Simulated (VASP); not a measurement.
# TePd (P6_3/mmc) in VASP: further runs

TePd is run at these levels: PBEsol; tasks: single point, relaxation of cell and atoms.

All numbers are computed with VASP 6.6.1; they aren't measurements. Logs are shortened: lines on timing, memory, paths and dates and some standing lists are left out, and cuts for length are marked.

## (1) The cell of the first run

Symmetry: P6_3/mmc, No. 194, hexagonal system. Conventional cell: a = 4.158 Å, b = 4.158 Å, c = 5.612 Å, α = 90.00°, β = 90.00°, γ = 120.00°. Te (site symmetry -6m2) has 6 Pd at 2.78 Å and 6 Te at 3.69 Å within 3.7 Å. Within 3.7 Å of Pd (site symmetry -3m) lie 6 Te at 2.78 Å and 2 Pd at 2.81 Å.

## (2) Single point, PBEsol

Input file INCAR:

```
SYSTEM = TePd
  PREC = Accurate
  ENCUT = 520
  EDIFF = 1E-7
  ISMEAR = -1
  SIGMA = 0.05
  LREAL = .FALSE.
  LASPH = .TRUE.
  NELM = 100
  ALGO = Normal
  ISIF = 2
  LWAVE = .FALSE.
  LCHARG = .FALSE.
  GGA = PS
  NBANDS = 24
```

Input file KPOINTS:

```
regular mesh
0
G
  10 10 6
  0 0 0
```

Input file POSCAR:

```
TePd
1.0
    4.1581402204      0.0000000000      0.0000000000
   -2.0790701102      3.6010550634      0.0000000000
    0.0000000000      0.0000000000      5.6118488705
Te Pd
2 2
Direct
    0.3333333333      0.6666666667      0.2500000000
    0.6666666667      0.3333333333      0.7500000000
    0.0000000000      0.0000000000      0.0000000000
    0.0000000000      0.0000000000      0.5000000000
```

Potentials or basis: VASP PAW PBE potentials, release 64 (Te, Pd).

The run is started by

```sh
$ cat potpaw_PBE.64/Te/POTCAR potpaw_PBE.64/Pd/POTCAR > POTCAR
$ mpirun -np 1 vasp_std > vasp.out
```

OUTCAR:

```text
SYSTEM = TePd
   PREC = Accurate
   ENCUT = 520
   EDIFF = 1E-7
   ISMEAR = -1
   LREAL = .FALSE.
   LASPH = .TRUE.
   NELM = 100
   ISIF = 2
   GGA = PS

 ion  position               nearest neighbor table
   1  0.333  0.667  0.250-   3 2.78   4 2.78   3 2.78   4 2.78   3 2.78   4 2.78
   2  0.667  0.333  0.750-   3 2.78   4 2.78   3 2.78   4 2.78   3 2.78   4 2.78
   3  0.000  0.000  0.000-   1 2.78   2 2.78   2 2.78   1 2.78   2 2.78   1 2.78   4 2.81   4 2.81

   4  0.000  0.000  0.500-   1 2.78   2 2.78   2 2.78   1 2.78   2 2.78   1 2.78   3 2.81   3 2.81

  LATTYP: Found a hexagonal cell.
 ALAT       =     4.1581402204
 C/A-ratio  =     1.3496054902

  Lattice vectors:

 A1 = (   4.1581402204,   0.0000000000,   0.0000000000)
 A2 = (  -2.0790701102,   3.6010550634,   0.0000000000)
 A3 = (   0.0000000000,   0.0000000000,   5.6118488705)

Analysis of symmetry for initial positions (statically):
=====================================================================
 Subroutine PRICEL returns:
 Original cell was already a primitive cell.

 Routine SETGRP: Setting up the symmetry group for a
 hexagonal supercell.

 Subroutine GETGRP returns: Found 24 space group operations
 (whereof 12 operations were pure point group operations)
 out of a pool of 24 trial point group operations.

The static configuration has the point symmetry D_3d.
 The point group associated with its full space group is D_6h.

Analysis of symmetry for dynamics (positions and initial velocities):
=====================================================================
 Subroutine PRICEL returns:
 Original cell was already a primitive cell.

 Routine SETGRP: Setting up the symmetry group for a
 hexagonal supercell.

 Subroutine GETGRP returns: Found 24 space group operations
 (whereof 12 operations were pure point group operations)
 out of a pool of 24 trial point group operations.

The dynamic configuration has the point symmetry D_3d.
 The point group associated with its full space group is D_6h.

 Subroutine INISYM returns: Found 24 space group operations
 (whereof 12 operations are pure point group operations),
 and found     1 'primitive' translations

----------------------------------------------------------------------------------------

                                     Primitive cell

  volume of cell :      84.0301

  direct lattice vectors                    reciprocal lattice vectors
     4.158140220  0.000000000  0.000000000     0.240492130  0.138848196  0.000000000
    -2.079070110  3.601055063  0.000000000     0.000000000  0.277696392  0.000000000
     0.000000000  0.000000000  5.611848871     0.000000000  0.000000000  0.178194392

  length of vectors
     4.158140220  4.158140220  5.611848871     0.277696392  0.277696392  0.178194392

  position of ions in fractional coordinates (direct lattice)
     0.333333333  0.666666667  0.250000000
     0.666666667  0.333333333  0.750000000
     0.000000000  0.000000000  0.000000000
     0.000000000  0.000000000  0.500000000

  ion indices of the primitive-cell ions
   primitive index   ion index
                 1           1
                 2           2
                 3           3
                 4           4

----------------------------------------------------------------------------------------

 KPOINTS: regular mesh

Automatic generation of k-mesh.
 Grid dimensions read from file:
 generate k-points for:   10   10    6

 Generating k-lattice:

  Cartesian coordinates                     Fractional coordinates (reciprocal lattice)
     0.024049213  0.013884820  0.000000000     0.100000000  0.000000000  0.000000000
     0.000000000  0.027769639  0.000000000     0.000000000  0.100000000  0.000000000
     0.000000000  0.000000000  0.029699065     0.000000000  0.000000000  0.166666667

  Length of vectors
     0.027769639  0.027769639  0.029699065

  Shift w.r.t. Gamma in fractional coordinates (k-lattice)
     0.000000000  0.000000000  0.000000000

 Subroutine IBZKPT returns following result:
 ===========================================

 Found     56 irreducible k-points:

 Following reciprocal coordinates:
            Coordinates               Weight
  0.000000  0.000000  0.000000      1.000000
  0.100000 -0.000000  0.000000      6.000000
  0.200000 -0.000000  0.000000      6.000000
  0.300000  0.000000  0.000000      6.000000
  0.400000 -0.000000  0.000000      6.000000
  0.500000 -0.000000  0.000000      3.000000
[... 16 lines left out ...]
  0.300000  0.100000  0.166667     24.000000
  0.400000  0.100000  0.166667     24.000000
 [... further k-points ...]
   k-points           NKPTS =     56   k-points in BZ     NKDIM =     56   number of bands    NBANDS=     24
   number of dos      NEDOS =    301   number of ions     NIONS =      4
   total plane-waves  NPLWV =  43008
   dimension x,y,z NGX =    32 NGY =   32 NGZ =   42
   dimension x,y,z NGXF=    64 NGYF=   64 NGZF=   84
   ions per type =               2   2
   NGX,Y,Z   is equivalent  to a cutoff of  12.79, 12.79, 12.44 a.u.
   NGXF,Y,Z  is equivalent  to a cutoff of  25.59, 25.59, 24.88 a.u.
 SYSTEM =  TePd
   PREC   = accura    normal or accurate (medium, high low for compatibility)
   ISTART =      0    job   : 0-new  1-cont  2-samecut
   ICHARG =      2    charge: 1-file 2-atom 10-const
   ISPIN  =      1    spin polarized calculation?
   LNONCOLLINEAR =      F non collinear calculations
   LSORBIT =      F    spin-orbit coupling
   LASPH  =      T    aspherical Exc in radial PAW
   ENCUT  =  520.0 eV  38.22 Ry    6.18 a.u.   7.73  7.73 10.43*2*pi/ulx,y,z
   NELM   =    100;   NELMIN=  2; NELMDL= -5     # of ELM steps
   EDIFF  = 0.1E-06   stopping-criterion for ELM
   LREAL  =      F    real-space projection
   EDIFFG = 0.1E-05   stopping-criterion for IOM
   NSW    =      0    number of steps for IOM
   IBRION =     -1    ionic relax: 0-MD 1-quasi-New 2-CG
   NFREE  =      0    steps in history (QN), initial steepest desc. (CG)
   ISIF   =      2    stress and relaxation
   ISYM   =      2    0-nonsym 1-usesym 2-fastsym
   POTIM  = 0.5000    time-step for ionic-motion
   TEBEG  =    0.0;   TEEND  =   0.0 temperature during run
   PSTRESS=    0.0 pullay stress
   NELECT =      32.0000    total number of electrons
   NUPDOWN=      -1.0000    fix difference up-down
   EMIN   =  10.00;   EMAX   =-10.00  energy-range for DOS
   EFERMI =   0.00;   METHOD = LEGACY
   ISMEAR =    -1;   SIGMA  =   0.05  broadening in eV -4-tet -1-fermi 0-gaus
   EFERMI_NEDOS =   21; number of points for ismear=-14 and -15
   IALGO  =     38    algorithm
   IMIX   =      4    mixing-type and parameters
     AMIX     =   0.40;   BMIX     =  1.00
     AMIX_MAG =   1.60;   BMIX_MAG =  1.00
  volume/ion in A,a.u.               =      21.01       141.77
  Fermi-wavevector in a.u.,A,eV,Ry     =   1.186624  2.242395 19.158051  1.408077
  Thomas-Fermi vector in A             =   2.322793
   LORBIT       =      0    0 simple, 1 ext, 2 COOP (PROOUT), +10 PAW based schemes
   GGA     = PS    functional components
   LHFCALC =     F    Hartree Fock is set to
   AEXX    =    0.0000 exact exchange contribution
   IVDW    =     0    specifies the selected vdW correction
   LEPSILON=     F    determine dielectric tensor
   LRPA    =     F    only Hartree local field effects (RPA)
 non-spin polarized calculation
  energy-cutoff  :      520.00
  volume of cell :       84.03
 maximum number of plane-waves:      2288
 NGX is ok and might be reduce to    32
   NGX = 15   NGY = 15   NGZ = 21

 number of electron      31.9999994 magnetization

 Free energy of the ion-electron system (eV)
  ---------------------------------------------------
  ext. energy  EPLUGINS =         0.00000000
  ---------------------------------------------------
  free energy    TOTEN  =       -20.51639439 eV

  energy without entropy =      -20.49708144  energy(sigma->0) =      -20.50673792

 E-fermi :   9.1619     XC(G=0): -11.3199

 val. band max:        9.1419442944   @ k =   0.4000   0.2000   0.0000
 cond. band min:       9.1726878608   @ k =   0.3000   0.0000   0.5000
 fundamental gap:      0.0307435663
 Fermi energy:         9.1618575643

 k-point     1 :       0.0000    0.0000    0.0000
  band No.  band energies     occupation
      1      -4.3818      2.00000
      2      -1.9121      2.00000
      3       2.6041      2.00000
      4       3.6567      2.00000
      5       3.6567      2.00000
      6       4.5991      2.00000
[... 16 lines left out ...]
     23      17.2145      0.00000
     24      17.2145      0.00000

 k-point     2 :       0.1000   -0.0000    0.0000
  band No.  band energies     occupation
      1      -4.2901      2.00000
      2      -1.9495      2.00000
      3       2.7297      2.00000
      4       3.6915      2.00000
      5       3.7509      2.00000
      6       4.5665      2.00000
[... 16 lines left out ...]
     23      16.1336      0.00000
     24      16.5521      0.00000

 k-point     3 :       0.2000   -0.0000    0.0000
  band No.  band energies     occupation
      1      -4.0263      2.00000
      2      -2.0531      2.00000
      3       3.0940      2.00000
      4       3.7778      2.00000
      5       3.9899      2.00000
      6       4.3444      2.00000
[... 16 lines left out ...]
     23      15.5929      0.00000
     24      15.7815      0.00000

 k-point     4 :       0.3000    0.0000    0.0000
  band No.  band energies     occupation
      1      -3.6290      2.00000
      2      -2.2083      2.00000
      3       3.5180      2.00000
      4       3.6435      2.00000
      5       3.8625      2.00000
      6       4.4389      2.00000
[... 16 lines left out ...]
     23      15.8437      0.00000
     24      17.1140      0.00000

 k-point     5 :       0.4000   -0.0000    0.0000
  band No.  band energies     occupation
      1      -3.1753      2.00000
      2      -2.4176      2.00000
      3       2.7796      2.00000
      4       3.8978      2.00000
      5       4.1822      2.00000
      6       4.6757      2.00000
[... 16 lines left out ...]
     23      17.2653      0.00000
     24      18.4539      0.00000

 k-point     6 :       0.5000   -0.0000    0.0000
  band No.  band energies     occupation
      1      -2.8442      2.00000
      2      -2.6397      2.00000
      3       2.4828      2.00000
      4       3.9013      2.00000
      5       4.3556      2.00000
      6       4.6961      2.00000
[... 16 lines left out ...]
     23      18.2520      0.00000
     24      19.1191      0.00000
[... 379 lines left out ...]
 k-point    21 :       0.1000    0.1000    0.1667
  band No.  band energies     occupation
      1      -4.0104      2.00000
      2      -2.2277      2.00000
      3       3.0744      2.00000
      4       3.8325      2.00000
      5       4.2304      2.00000
      6       4.5693      2.00000
[... 16 lines left out ...]
     23      15.6742      0.00000
     24      16.2011      0.00000

 k-point    22 :       0.2000    0.1000    0.1667
  band No.  band energies     occupation
      1      -3.6920      2.00000
      2      -2.2815      2.00000
      3       3.2568      2.00000
      4       3.8231      2.00000
      5       4.0498      2.00000
      6       4.6342      2.00000
[... 16 lines left out ...]
     23      16.0854      0.00000
     24      16.8539      0.00000

 k-point    23 :       0.3000    0.1000    0.1667
  band No.  band energies     occupation
      1      -3.2868      2.00000
      2      -2.3812      2.00000
      3       3.1045      2.00000
      4       3.6253      2.00000
      5       3.9710      2.00000
      6       4.6253      2.00000
[... 16 lines left out ...]
     23      16.0919      0.00000
     24      17.7282      0.00000

 k-point    24 :       0.4000    0.1000    0.1667
  band No.  band energies     occupation
      1      -2.9001      2.00000
      2      -2.5490      2.00000
      3       2.6218      2.00000
      4       3.7319      2.00000
      5       4.1513      2.00000
      6       4.5249      2.00000
[... 16 lines left out ...]
     23      17.2849      0.00000
     24      17.9192      0.00000

 [... further k-points ...]

------------------------ aborting loop because EDIFF is reached ----------------------------------------

  FORCE on cell =-STRESS in cart. coord.  units (eV):
  Direction    XX          YY          ZZ          XY          YZ          ZX
  --------------------------------------------------------------------------------------
  -------------------------------------------------------------------------------------
  Total       -0.0090322     -0.0090322     -0.0178802     -0.0000000      0.0000000      0.0000000
  in kB       -0.1722142     -0.1722142     -0.3409167     -0.0000000      0.0000000      0.0000000
  external PRESSURE =      -0.2284484 kB  Pullay stress =       0.0000000 kB

 VOLUME and BASIS-vectors are now :
 -----------------------------------------------------------------------------
  energy-cutoff  :      520.00
  volume of cell :       84.03
      direct lattice vectors                 reciprocal lattice vectors
     4.158140220  0.000000000  0.000000000     0.240492130  0.138848196  0.000000000
    -2.079070110  3.601055063  0.000000000     0.000000000  0.277696392  0.000000000
     0.000000000  0.000000000  5.611848871     0.000000000  0.000000000  0.178194392

 POSITION                                       TOTAL-FORCE (eV/Angst)
 -----------------------------------------------------------------------------------
     -0.00000      2.40070      1.40296        -0.000000      0.000000      0.000000
      2.07907      1.20035      4.20889         0.000000     -0.000000      0.000000
      0.00000      0.00000      0.00000        -0.000000      0.000000      0.000000
      0.00000      0.00000      2.80592        -0.000000      0.000000      0.000000
 -----------------------------------------------------------------------------------
    total drift:                               -0.000000      0.000000      0.000000

  FREE ENERGIE OF THE ION-ELECTRON SYSTEM (eV)
  ---------------------------------------------------
  free  energy   TOTEN  =       -20.5163943949 eV

  energy  without entropy=      -20.4970814389  energy(sigma->0) =      -20.50673792
```

Run time: 2.1 min. Hardware: 1 thread of Intel Xeon 8259CL, shared host; peak memory 0.26 GiB.

What came out:

| Property | Result |
| --- | --- |
| Free energy | -20.5164 eV |
| Pressure | 0.0 GPa |
| Band gap on the k mesh | zero (bands 16 and 17 overlap by 1.34 eV) |

Caveat: the PAW data sets were made with another functional, which shifts forces and pressure a little; spin-orbit coupling is left out, which moves the levels of the heavy elements.

[end of part 1 of 2]
